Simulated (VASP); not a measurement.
# Cs2AgSbBr6 (Fm-3m) in VASP: further runs

Runs on Cs2AgSbBr6. Level: r2SCAN. Tasks: single point.

All numbers are computed with VASP 6.6.1; they aren't measurements. Logs are shortened: lines on timing, memory, paths and dates and some standing lists are left out, and cuts for length are marked.

## (1) The cell of the first run

It takes space group Fm-3m (No. 225, cubic). Conventional cell: a = 11.605 Å, b = 11.605 Å, c = 11.605 Å, α = 90.00°, β = 90.00°, γ = 90.00°. Cs (site symmetry -43m) has 12 Br at 4.10 Å and 4 Ag at 5.03 Å and 4 Sb at 5.03 Å within 5.4 Å. Within 3.9 Å of Ag (site symmetry m-3m) lie 6 Br at 2.95 Å. Within 3.8 Å of Sb (site symmetry m-3m) lie 6 Br at 2.85 Å. Br (site symmetry 4mm) has 1 Sb at 2.85 Å and 1 Ag at 2.95 Å within 3.8 Å.

## (2) Single point, r2SCAN (39.07 Å³/atom)

POSCAR

```
Cs2AgSbBr6
1.0
    0.0000000000      5.8024705210      5.8024705210
    5.8024705210      0.0000000000      5.8024705210
    5.8024705210      5.8024705210      0.0000000000
Cs Ag Sb Br
2 1 1 6
Direct
    0.7500000000      0.7500000000      0.7500000000
    0.2500000000      0.2500000000      0.2500000000
    0.5000000000      0.5000000000      0.5000000000
    0.0000000000      0.0000000000      0.0000000000
    0.7539961892      0.2460038108      0.2460038108
    0.2460038108      0.2460038108      0.7539961892
    0.2460038108      0.7539961892      0.7539961892
    0.2460038108      0.7539961892      0.2460038108
    0.7539961892      0.2460038108      0.7539961892
    0.7539961892      0.7539961892      0.2460038108
```

INCAR.step1

```
PREC = Accurate
ENCUT = 520
ISMEAR = 0
SIGMA = 0.02
LREAL = F
LASPH = T
NELM = 80
NBANDS = 49
GGA = PE
ALGO = Normal
EDIFF = 1E-4
LWAVE = T
LCHARG = F
```

INCAR.step2

```
PREC = Accurate
ENCUT = 520
EDIFF = 1E-6
ISMEAR = 0
SIGMA = 0.02
LREAL = F
LASPH = T
NELM = 80
ALGO = Normal
ISIF = 2
LWAVE = F
LCHARG = F
METAGGA = R2SCAN
LMIXTAU = T
NBANDS = 49
ISTART = 1
```

KPOINTS

```
regular mesh
0
Gamma
  4 4 4
```

Potentials or basis: VASP PAW PBE potentials, release 64 (Cs_sv, Ag, Sb, Br).

Started as:

```bash
$ cat potpaw_PBE.64/Cs_sv/POTCAR potpaw_PBE.64/Ag/POTCAR potpaw_PBE.64/Sb/POTCAR potpaw_PBE.64/Br/POTCAR > POTCAR
$ cp INCAR.step1 INCAR
$ mpirun -np 1 vasp_std > vasp.out
$ cp INCAR.step2 INCAR
$ mpirun -np 1 vasp_std > vasp.out
```

OUTCAR:

```text
PREC = Accurate
   ENCUT = 520
   EDIFF = 1E-6
   ISMEAR = 0
   LREAL = F
   LASPH = T
   NELM = 80
   ISIF = 2
   METAGGA = R2SCAN
   ISTART = 1

 ion  position               nearest neighbor table
   1  0.750  0.750  0.750-
   2  0.250  0.250  0.250-
   3  0.500  0.500  0.500-   5 2.95   6 2.95   7 2.95   8 2.95   9 2.95  10 2.95
   4  0.000  0.000  0.000-   5 2.85   6 2.85   7 2.85   8 2.85   9 2.85  10 2.85
   5  0.754  0.246  0.246-   4 2.85   3 2.95
   6  0.246  0.246  0.754-   4 2.85   3 2.95
   7  0.246  0.754  0.754-   4 2.85   3 2.95
   8  0.246  0.754  0.246-   4 2.85   3 2.95
   9  0.754  0.246  0.754-   4 2.85   3 2.95
  10  0.754  0.754  0.246-   4 2.85   3 2.95

  LATTYP: Found a face centered cubic cell.
 ALAT       =    11.6049410420

  Lattice vectors:

 A1 = (   0.0000000000,   5.8024705210,   5.8024705210)
 A2 = (   5.8024705210,   0.0000000000,   5.8024705210)
 A3 = (   5.8024705210,   5.8024705210,   0.0000000000)

Analysis of symmetry for initial positions (statically):
=====================================================================
 Subroutine PRICEL returns:
 Original cell was already a primitive cell.

 Routine SETGRP: Setting up the symmetry group for a
 face centered cubic supercell.

 Subroutine GETGRP returns: Found 48 space group operations
 (whereof 48 operations were pure point group operations)
 out of a pool of 48 trial point group operations.

The static configuration has the point symmetry O_h .

Analysis of symmetry for dynamics (positions and initial velocities):
=====================================================================
 Subroutine PRICEL returns:
 Original cell was already a primitive cell.

 Routine SETGRP: Setting up the symmetry group for a
 face centered cubic supercell.

 Subroutine GETGRP returns: Found 48 space group operations
 (whereof 48 operations were pure point group operations)
 out of a pool of 48 trial point group operations.

The dynamic configuration has the point symmetry O_h .

 Subroutine INISYM returns: Found 48 space group operations
 (whereof 48 operations are pure point group operations),
 and found     1 'primitive' translations

----------------------------------------------------------------------------------------

                                     Primitive cell

  volume of cell :     390.7229

  direct lattice vectors                    reciprocal lattice vectors
     0.000000000  5.802470521  5.802470521    -0.086170192  0.086170192  0.086170192
     5.802470521  0.000000000  5.802470521     0.086170192 -0.086170192  0.086170192
     5.802470521  5.802470521  0.000000000     0.086170192  0.086170192 -0.086170192

  length of vectors
     8.205932506  8.205932506  8.205932506     0.149251151  0.149251151  0.149251151

  position of ions in fractional coordinates (direct lattice)
     0.750000000  0.750000000  0.750000000
     0.250000000  0.250000000  0.250000000
     0.500000000  0.500000000  0.500000000
     0.000000000  0.000000000  0.000000000
     0.753996189  0.246003811  0.246003811
     0.246003811  0.246003811  0.753996189
     0.246003811  0.753996189  0.753996189
     0.246003811  0.753996189  0.246003811
     0.753996189  0.246003811  0.753996189
     0.753996189  0.753996189  0.246003811

  ion indices of the primitive-cell ions
   primitive index   ion index
                 1           1
                 2           2
                 3           3
                 4           4
                 5           5
                 6           6
                 7           7
                 8           8
                 9           9
                10          10

----------------------------------------------------------------------------------------

 KPOINTS: regular mesh

Automatic generation of k-mesh.
 Grid dimensions read from file:
 generate k-points for:    4    4    4

 Generating k-lattice:

  Cartesian coordinates                     Fractional coordinates (reciprocal lattice)
    -0.021542548  0.021542548  0.021542548     0.250000000  0.000000000  0.000000000
     0.021542548 -0.021542548  0.021542548     0.000000000  0.250000000  0.000000000
     0.021542548  0.021542548 -0.021542548     0.000000000  0.000000000  0.250000000

  Length of vectors
     0.037312788  0.037312788  0.037312788

  Shift w.r.t. Gamma in fractional coordinates (k-lattice)
     0.000000000  0.000000000  0.000000000

 Subroutine IBZKPT returns following result:
 ===========================================

 Found      8 irreducible k-points:

 Following reciprocal coordinates:
            Coordinates               Weight
  0.000000  0.000000  0.000000      1.000000
  0.250000  0.000000  0.000000      8.000000
  0.500000  0.000000  0.000000      4.000000
  0.250000  0.250000  0.000000      6.000000
  0.500000  0.250000  0.000000     24.000000
 -0.250000  0.250000  0.000000     12.000000
  0.500000  0.500000  0.000000      3.000000
 -0.250000  0.500000  0.250000      6.000000
   k-points           NKPTS =      8   k-points in BZ     NKDIM =      8   number of bands    NBANDS=     49
   number of dos      NEDOS =    301   number of ions     NIONS =     10
   total plane-waves  NPLWV = 262144
   dimension x,y,z NGX =    64 NGY =   64 NGZ =   64
   dimension x,y,z NGXF=   128 NGYF=  128 NGZF=  128
   ions per type =               2   1   1   6
   NGX,Y,Z   is equivalent  to a cutoff of  12.97, 12.97, 12.97 a.u.
   NGXF,Y,Z  is equivalent  to a cutoff of  25.93, 25.93, 25.93 a.u.
 SYSTEM =  unknown system
   PREC   = accura    normal or accurate (medium, high low for compatibility)
   ISTART =      1    job   : 0-new  1-cont  2-samecut
   ICHARG =      0    charge: 1-file 2-atom 10-const
   ISPIN  =      1    spin polarized calculation?
   LNONCOLLINEAR =      F non collinear calculations
   LSORBIT =      F    spin-orbit coupling
   LASPH  =      T    aspherical Exc in radial PAW
   ENCUT  =  520.0 eV  38.22 Ry    6.18 a.u.  15.26 15.26 15.26*2*pi/ulx,y,z
   NELM   =     80;   NELMIN=  2; NELMDL=  0     # of ELM steps
   EDIFF  = 0.1E-05   stopping-criterion for ELM
   LREAL  =      F    real-space projection
   EDIFFG = 0.1E-04   stopping-criterion for IOM
   NSW    =      0    number of steps for IOM
   IBRION =     -1    ionic relax: 0-MD 1-quasi-New 2-CG
   NFREE  =      0    steps in history (QN), initial steepest desc. (CG)
   ISIF   =      2    stress and relaxation
   ISYM   =      2    0-nonsym 1-usesym 2-fastsym
   POTIM  = 0.5000    time-step for ionic-motion
   TEBEG  =    0.0;   TEEND  =   0.0 temperature during run
   PSTRESS=    0.0 pullay stress
   NELECT =      76.0000    total number of electrons
   NUPDOWN=      -1.0000    fix difference up-down
   EMIN   =  10.00;   EMAX   =-10.00  energy-range for DOS
   EFERMI =   0.00;   METHOD = LEGACY
   ISMEAR =     0;   SIGMA  =   0.02  broadening in eV -4-tet -1-fermi 0-gaus
   EFERMI_NEDOS =   21; number of points for ismear=-14 and -15
   IALGO  =     38    algorithm
   IMIX   =      4    mixing-type and parameters
     AMIX     =   0.40;   BMIX     =  1.00
     AMIX_MAG =   1.60;   BMIX_MAG =  1.00
  volume/ion in A,a.u.               =      39.07       263.67
  Fermi-wavevector in a.u.,A,eV,Ry     =   0.948542  1.792484 12.241588  0.899731
  Thomas-Fermi vector in A             =   2.076740
   LORBIT       =      0    0 simple, 1 ext, 2 COOP (PROOUT), +10 PAW based schemes
   METAGGA = R2SCAN    functional components
   LHFCALC =     F    Hartree Fock is set to
   AEXX    =    0.0000 exact exchange contribution
   IVDW    =     0    specifies the selected vdW correction
   LEPSILON=     F    determine dielectric tensor
   LRPA    =     F    only Hartree local field effects (RPA)
 non-spin polarized calculation
 Gauss-broadening in eV      SIGMA  =   0.02
  energy-cutoff  :      520.00
  volume of cell :      390.72
 maximum number of plane-waves:     10560
 NGX is ok and might be reduce to    64
   NGX = 31   NGY = 31   NGZ = 31

 number of electron      76.0000005 magnetization

 Free energy of the ion-electron system (eV)
  ---------------------------------------------------
  ext. energy  EPLUGINS =         0.00000000
  ---------------------------------------------------
  free energy    TOTEN  =      -188.89797604 eV

  energy without entropy =     -188.89797604  energy(sigma->0) =     -188.89797604

 E-fermi :   0.4071     XC(G=0):  -8.0614

 val. band max:        0.3222034165   @ k =   0.5000   0.5000   0.0000
 cond. band min:       1.6399352207   @ k =   0.5000   0.0000   0.0000
 fundamental gap:      1.3177318042
 Fermi energy:         0.4070732891

 k-point     1 :       0.0000    0.0000    0.0000
  band No.  band energies     occupation
      1     -21.0616      2.00000
      2     -21.0579      2.00000
      3     -14.6061      2.00000
      4     -14.1657      2.00000
      5     -14.1657      2.00000
      6     -14.1657      2.00000
[... 41 lines left out ...]
     48       6.3209      0.00000
     49       6.3209      0.00000

 k-point     2 :       0.2500    0.0000    0.0000
  band No.  band energies     occupation
      1     -21.0610      2.00000
      2     -21.0584      2.00000
      3     -14.5724      2.00000
      4     -14.2124      2.00000
      5     -14.1529      2.00000
      6     -14.1529      2.00000
[... 41 lines left out ...]
     48       6.5096      0.00000
     49       6.6111      0.00000

 k-point     3 :       0.5000    0.0000    0.0000
  band No.  band energies     occupation
      1     -21.0596      2.00000
      2     -21.0596      2.00000
      3     -14.5273      2.00000
      4     -14.2703      2.00000
      5     -14.1359      2.00000
      6     -14.1359      2.00000
[... 249 lines left out ...]
     48       7.0902      0.00000
     49       7.4146      0.00000

 k-point     8 :      -0.2500    0.5000    0.2500
  band No.  band energies     occupation
      1     -21.0595      2.00000
      2     -21.0595      2.00000
      3     -14.5110      2.00000
      4     -14.2216      2.00000
      5     -14.1699      2.00000
      6     -14.1699      2.00000
[... 41 lines left out ...]
     48       6.8952      0.00000
     49       7.2142      0.00000

------------------------ aborting loop because EDIFF is reached ----------------------------------------

  FORCE on cell =-STRESS in cart. coord.  units (eV):
  Direction    XX          YY          ZZ          XY          YZ          ZX
  --------------------------------------------------------------------------------------
  -------------------------------------------------------------------------------------
  Total       -4.5543663     -4.5543663     -4.5543663     -0.0000000      0.0000000     -0.0000000
  in kB      -18.6753916    -18.6753916    -18.6753916     -0.0000000      0.0000000     -0.0000000
  external PRESSURE =     -18.6753916 kB  Pullay stress =       0.0000000 kB

 VOLUME and BASIS-vectors are now :
 -----------------------------------------------------------------------------
  energy-cutoff  :      520.00
  volume of cell :      390.72
      direct lattice vectors                 reciprocal lattice vectors
     0.000000000  5.802470521  5.802470521    -0.086170192  0.086170192  0.086170192
     5.802470521  0.000000000  5.802470521     0.086170192 -0.086170192  0.086170192
     5.802470521  5.802470521  0.000000000     0.086170192  0.086170192 -0.086170192

 POSITION                                       TOTAL-FORCE (eV/Angst)
 -----------------------------------------------------------------------------------
      8.70371      8.70371      8.70371        -0.000000      0.000000     -0.000000
      2.90124      2.90124      2.90124        -0.000000      0.000000     -0.000000
      5.80247      5.80247      5.80247         0.000000     -0.000000     -0.000000
      0.00000      0.00000      0.00000         0.000000      0.000000     -0.000000
      2.85486      5.80247      5.80247        -0.011340      0.000000     -0.000000
      5.80247      5.80247      2.85486         0.000000      0.000000     -0.011340
      8.75008      5.80247      5.80247         0.011340      0.000000     -0.000000
      5.80247      2.85486      5.80247         0.000000     -0.011340     -0.000000
      5.80247      8.75008      5.80247         0.000000      0.011340     -0.000000
      5.80247      5.80247      8.75008         0.000000      0.000000      0.011340
 -----------------------------------------------------------------------------------
    total drift:                                0.000000     -0.000000      0.000000

  FREE ENERGIE OF THE ION-ELECTRON SYSTEM (eV)
  ---------------------------------------------------
  free  energy   TOTEN  =      -188.8979760366 eV

  energy  without entropy=     -188.8979760365  energy(sigma->0) =     -188.89797604
```

Run time: 34 min. Hardware: 1 thread of Intel Xeon 8259CL, shared host; peak memory 0.72 GiB.

What came out:

* Free energy: -188.8980 eV
* Pressure: -1.9 GPa
* Largest force: 0.011 eV/Å
* Band gap on the k mesh: 1.32 eV (least direct gap 2.29 eV)

Forces in eV/Å, atoms in the order of the input:
```
Cs   0.000  0.000  0.000
Cs   0.000  0.000  0.000
Ag   0.000  0.000  0.000
Sb   0.000  0.000  0.000
Br  -0.011  0.000  0.000
Br   0.000  0.000 -0.011
Br   0.011  0.000  0.000
Br   0.000 -0.011  0.000
Br   0.000  0.011  0.000
Br   0.000  0.000  0.011
```

Caveat: the PAW data sets were made with another functional, which shifts forces and pressure a little; spin-orbit coupling is left out, which moves the levels of the heavy elements. A k mesh can miss the band edges.

## (3) Single point, r2SCAN

This run uses another cell than the first one, of 35.52 Å³/atom.

POSCAR

```
Cs2AgSbBr6
1.0
    0.0000000000      5.6210232418      5.6210232418
    5.6210232418      0.0000000000      5.6210232418
    5.6210232418      5.6210232418      0.0000000000
Cs Ag Sb Br
2 1 1 6
Direct
    0.7500000000      0.7500000000      0.7500000000
    0.2500000000      0.2500000000      0.2500000000
    0.5000000000      0.5000000000      0.5000000000
    0.0000000000      0.0000000000      0.0000000000
    0.7505453700      0.2494546300      0.2494546300
    0.2494546300      0.2494546300      0.7505453700
    0.2494546300      0.7505453700      0.7505453700
    0.2494546300      0.7505453700      0.2494546300
    0.7505453700      0.2494546300      0.7505453700
    0.7505453700      0.7505453700      0.2494546300
```

INCAR.step1

```
SYSTEM = Cs2AgSbBr6
  PREC = Accurate
  ENCUT = 520
  ISMEAR = 0
  SIGMA = 0.02
  LREAL = .FALSE.
  LASPH = .TRUE.
  NELM = 100
  NBANDS = 49
  GGA = PE
  ALGO = Normal
  EDIFF = 1E-4
  LWAVE = .TRUE.
  LCHARG = .FALSE.
```

INCAR.step2

```
SYSTEM = Cs2AgSbBr6
  PREC = Accurate
  ENCUT = 520
  EDIFF = 1E-7
  ISMEAR = 0
  SIGMA = 0.02
  LREAL = .FALSE.
  LASPH = .TRUE.
  NELM = 100
  ALGO = Normal
  ISIF = 2
  LWAVE = .FALSE.
  LCHARG = .FALSE.
  METAGGA = R2SCAN
  LMIXTAU = .TRUE.
  NBANDS = 49
  ISTART = 1
```

KPOINTS

```
Automatic mesh
0
G
  4 4 4
  0 0 0
```

Potentials or basis: VASP PAW PBE potentials, release 64 (Cs_sv, Ag, Sb, Br).

Started as:

```bash
$ cat potpaw_PBE.64/Cs_sv/POTCAR potpaw_PBE.64/Ag/POTCAR potpaw_PBE.64/Sb/POTCAR potpaw_PBE.64/Br/POTCAR > POTCAR
$ cp INCAR.step1 INCAR
$ mpirun -np 1 vasp_std > vasp.out
$ cp INCAR.step2 INCAR
$ mpirun -np 1 vasp_std > vasp.out
```

It took 7.1 min on 1 thread of Intel Xeon 6975P-C (Granite Rapids), shared host; peak memory 0.62 GiB.

It converged, with:

```
Free energy            : -189.1286 eV
Pressure               : -0.1 GPa
Largest force          : 0.009 eV/Å
Band gap on the k mesh : 1.11 eV (least direct gap 2.30 eV)
```

Forces on the atoms (eV/Å):
```
Cs   0.000  0.000  0.000
Cs   0.000  0.000  0.000
Ag   0.000  0.000  0.000
Sb   0.000  0.000  0.000
Br  -0.009  0.000  0.000
Br   0.000  0.000 -0.009
Br   0.009  0.000  0.000
Br   0.000 -0.009  0.000
Br   0.000  0.009  0.000
Br   0.000  0.000  0.009
```

Levels at points of the mesh, in eV from the valence-band top:
| k point | band 34 | band 35 | band 36 | band 37 | band 38 | band 39 | band 40 | band 41 | band 42 | band 43 |
| --- | --- | --- | --- | --- | --- | --- | --- | --- | --- | --- |
| (0.00, 0.00, 0.00) | -1.60 | -1.60 | -1.60 | -1.12 | -1.12 | 2.14 | 2.14 | 2.14 | 3.96 | 4.67 |
| (0.50, 0.00, 0.00) | -1.91 | -1.90 | -1.64 | -1.64 | -1.27 | 1.11 | 3.42 | 3.42 | 5.26 | 5.41 |
| (0.50, 0.50, 0.00) | -1.92 | -1.92 | -1.61 | -1.12 | 0.00 | 2.57 | 2.57 | 2.88 | 4.47 | 5.53 |

Caveat: the PAW data sets were made with another functional, which shifts forces and pressure a little; spin-orbit coupling is left out, which moves the levels of the heavy elements.
